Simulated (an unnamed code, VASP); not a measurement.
# AlAs: VASP beside the unnamed code, part 2 of 2

Wanted: the spread between two codes on one cell, functional and k mesh. The cell is taken from a series of runs on this material, whose earlier steps may have relaxed, scaled, displaced or heated it; both programs get it as it stands.

VASP 6.6.1 and the unnamed code.

So far: The structure; the unnamed code: zone-centre phonons, LDA, pair 1; VASP: zone-centre phonons, LDA, pair 1; Comparison.

### 5. The unnamed code: zone-centre phonons, LDA, pair 2

Level of this step: the unnamed code beside VASP: Kohn-Sham DFT, plane waves, LDA (unnamed code).

Second derivatives magnify differences that forces hide, and they need a tight electronic threshold. The cell compared in this pair holds 43.91 Å³, against 43.66 Å³ for the pair before.

The cell is taken from a series of runs on this material, whose earlier steps may have relaxed, scaled, displaced or heated it; both programs get it as it stands.

File input.yaml:

```yaml
crystal:
  lattice:
    - [-0.0433263207, 2.773329932, 2.8548801477]
    - [2.773329932, -0.0433263207, 2.8548801477]
    - [2.7300036113, 2.7300036113, 0.0]
  atoms:
    - { symbol: Al, position: [0.0023723255, 0.0023723255, -0.0023723255] }
    - { symbol: As, position: [0.7476276745, 0.7476276745, 0.7523723255] }
kpoints:
  mp_grid: { grid: [12, 12, 12] }
hamiltonian:
  xc: lda
  pseudopotentials: { kind: paw, paw: { folder: soft_1 }, xc_functional: pbe }
scf:
  occupations: { method: fixed }
output:
  eigenvalues: true
phonons:
  method: dfpt
```

Command:

```console
> dft run input.yaml --threads 4 --pin off --max-ram 10240MiB --backend cpu --events-out ev --progress --plain --runs-dir out
```

Numbers of over 12 decimals in the logs are rounded to 6 here.

The program printed:

```text
[...]
Crystal: 2 atoms, lattice volume = 43.905 Å³
Basis set: ecut = 420 eV, 881 PW (Γ), exchange–correlation on 54×54×54 points (8 copies of the dense FFT grid, shifted against one another)
Bands: 13, of which v1, the nominal top of the filled ones, is band 9 counted from 1 (8 counted from 0)
Symmetry: 4 space group operations
k-points: 476 of 1728 (irreducible under 2 space group operations, time reversal used)
[...]
k-point 1: bands = [... 5 lower, -5.8034, 5.4925, 6.0493, 6.1419, 8.7619, 10.4935, 10.7303, 10.8656]
  k-point 2: bands = [... 5 lower, -5.5906, 4.1613, 5.8757, 5.8994, 8.9631, 10.8356, 10.9756, 11.6500]
  k-point 475: bands = [... 5 lower, -3.8927, 0.5387, 3.9216, 4.3159, 7.5598, 8.6719, 16.6495, 16.7351]
[...]
ASR residual: 3.781e-5 → 0.000e0 eV/Å²; symmetrization residual: 2.513e-6 eV/Å²
  ASR residual per site (eV/Å²): 3.78e-5 2.28e-5
  Γ frequencies (cm⁻¹): 0.00 0.00 0.00 360.38 364.71 366.92
[...]
[key lines of the parts left out:]
SCF converged after 8 iterations
Free energy (F): -5287.481378 eV
Fermi energy:    6.418378 eV
```

Run time: 27 s. Hardware: 4 threads of Arm Neoverse V2, shared host; peak memory 0.97 GiB.

### 6. VASP: zone-centre phonons, LDA, pair 2

The same cell, functional (in two slightly different forms) and mesh now go to VASP, with its own data sets.

File INCAR:

```
SYSTEM = AlAs
PREC = Accurate
ENCUT = 500
EDIFF = 1E-08
NELM = 120
ISMEAR = 0
SIGMA = 0.01
LREAL = .FALSE.
ALGO = Normal
GGA = CA
NBANDS = 10
LORBIT = 11
LWAVE = .FALSE.
LCHARG = .FALSE.
ISIF = 2
IBRION = 8
LASPH = .TRUE.
GGA_COMPAT = .FALSE.
EFERMI = MIDGAP
KPAR = 2
```

File POSCAR:

```
AlAs
1.0
   -0.0433263207      2.7733299320      2.8548801477
    2.7733299320     -0.0433263207      2.8548801477
    2.7300036113      2.7300036113      0.0000000000
Al As
1 1
Direct
    0.0023723255      0.0023723255      0.9976276745
    0.7476276745      0.7476276745      0.7523723255
```

File KPOINTS:

```
Automatic mesh
0
Gamma
12 12 12
0 0 0
```

PAW data sets: Al and As (LDA family, release 64).

Command:

```console
> mpirun -np 2 vasp_std
```

The program printed:

```text
[... set-up lines as in an earlier step ...]
 entering main loop
       N       E                     dE             d eps       ncg     rms          rms(c)
DAV:   1     0.129109996244E+02    0.12911E+02   -0.30100E+03  5648   0.586E+02
DAV:   2    -0.989541521016E+01   -0.22806E+02   -0.21828E+02  7256   0.897E+01
DAV:   3    -0.108223084753E+02   -0.92689E+00   -0.92548E+00  6994   0.190E+01
DAV:   4    -0.108285358854E+02   -0.62274E-02   -0.62269E-02  6742   0.182E+00
[...]
DAV:  11    -0.104996564263E+02   -0.13858E-05   -0.29215E-06  6670   0.103E-02    0.696E-03
DAV:  12    -0.104996560332E+02    0.39310E-06   -0.14381E-06  6048   0.496E-03    0.642E-04
DAV:  13    -0.104996560396E+02   -0.64428E-08   -0.52350E-08  6706   0.149E-03
   1 F= -.10499656E+02 E0= -.10499656E+02  d E =0.000000E+00
 Linear response reoptimize wavefunctions to high precision
DAV:   1    -0.104996560400E+02   -0.44565E-09   -0.14077E-09  6056   0.228E-04
DAV:   2    -0.104996560401E+02   -0.91518E-11   -0.83332E-11  3074   0.581E-05
 Linear response DOF=           4
 Linear response progress:
[...]
RMM:   8    -0.465897377445E-01    0.19077E-06    0.15029E-09 30934   0.805E-05    0.177E-05
RMM:   9    -0.465897709708E-01   -0.33226E-07    0.12430E-09 31151   0.214E-05    0.287E-06
RMM:  10    -0.465897791652E-01   -0.81945E-08    0.19438E-09 31796   0.850E-06    0.205E-06
 first order change of Fermi-energy   0.82551E-04
 force on displaced ion       2 direction 1 :  -9.724  -0.115   0.000
 Linear response progress:
  Degree of freedom:   4/  4
       N       E                     dE             d eps       ncg     rms          rms(c)
RMM:   1    -0.461525745165E-01   -0.46153E-01    0.86500E-02 12766   0.118E+00
RMM:   2    -0.462781211481E-01   -0.12555E-03   -0.90860E-04  8993   0.200E-01    0.913E-02
RMM:   3    -0.464328899261E-01   -0.15477E-03   -0.86838E-05  9187   0.462E-02    0.513E-02
RMM:   4    -0.468229042069E-01   -0.39001E-03   -0.73109E-05  9016   0.410E-02    0.686E-03
[...]
RMM:   9    -0.468099244352E-01    0.91536E-07    0.33044E-10  9975   0.259E-05    0.802E-06
RMM:  10    -0.468099449438E-01   -0.20509E-07    0.31546E-10 10066   0.120E-05    0.236E-06
RMM:  11    -0.468099450962E-01   -0.15238E-09   -0.75394E-10  8870   0.649E-06    0.985E-07
 first order change of Fermi-energy  -0.13755E+01
 force on displaced ion       2 direction 3 :  -0.000  -0.000  -9.968
 Linear response finished
```

OUTCAR, selected parts (step 6):

```text
  Total        0.5853743      0.5853743      0.1078255      0.4853931      0.0000000      0.0000000
  in kB       21.3613808     21.3613808      3.9347497     17.7128837      0.0000000      0.0000000
  external PRESSURE =      15.5525037 kB  Pullay stress =       0.0000000 kB

 POSITION                                       TOTAL-FORCE (eV/Angst)
 -----------------------------------------------------------------------------------
      2.73000      2.73000      0.01355         0.000000      0.000000      0.004630
      4.09501      4.09501      4.26877        -0.000000     -0.000000     -0.004630
 -----------------------------------------------------------------------------------
    total drift:                               -0.000004     -0.000004      0.000375

[... 1 part as in an earlier step ...]

[... 1 further part left out ...]
```

### 7. Comparison

What differs besides the data sets and the points named for the pairs above, as far as they apply: the data sets hold 18 valence electrons in the unnamed code (on its PAW soft_1 files) and 8 in VASP. Total energies have different zeros and are not compared.

The two programs side by side:

| quantity | unnamed code | VASP | difference |
| --- | --- | --- | --- |
| optical mode 1 (cm⁻¹) | 360.4 | 362.9 | -0.70 % |
| optical mode 2 (cm⁻¹) | 364.7 | 367.2 | -0.69 % |
| optical mode 3 (cm⁻¹) | 366.9 | 369.6 | -0.74 % |

Modes are paired by rising frequency, not by their patterns, so a pair may set unlike modes beside each other; they are those without the splitting of longitudinal modes.

### 8. Summary of results

| Property | Result |
| --- | --- |
| r.m.s. difference of the optical zone-centre modes, each program's sorted by frequency (zone-centre phonons, LDA, pair 1) | 2.6 cm⁻¹ |
| difference in optical mode 3 (zone-centre phonons, LDA, pair 1) | -0.8 % |
| r.m.s. difference of the optical zone-centre modes, each program's sorted by frequency (zone-centre phonons, LDA, pair 2) | 2.6 cm⁻¹ |
| difference in optical mode 3 (zone-centre phonons, LDA, pair 2) | -0.7 % |

The r.m.s. difference of the optical zone-centre modes, each program's sorted by frequency is 2.6 cm⁻¹ (zone-centre phonons, LDA, pair 1). The data sets hold unlike numbers of valence electrons (18 in the unnamed code and 8 in VASP), so part of the differences may come from the potentials. Among the rows given in per cent, the largest difference of the zone-centre phonons, LDA, pair 1 pair is in optical mode 3, -0.8 %. Among the rows given in per cent, the largest difference of the zone-centre phonons, LDA, pair 2 pair is in optical mode 3, -0.7 %. How closely two codes agree says nothing of how well the functional describes the real material.

[Lines on the potential files, build, host, timing and source positions are cut from VASP's logs without a mark.]

[Logs are printed without paths, hosts, clocks, repeated set-up lines and the standing remarks that a program may print on its own settings, such as how far it seeks lower states.]

[Hosts, paths, dates, database ids (printed as entryN), source tags and the programs' standing remarks are cut or masked in the printed files.]

[VASP runs that did not converge can be left out without a line of their own.]
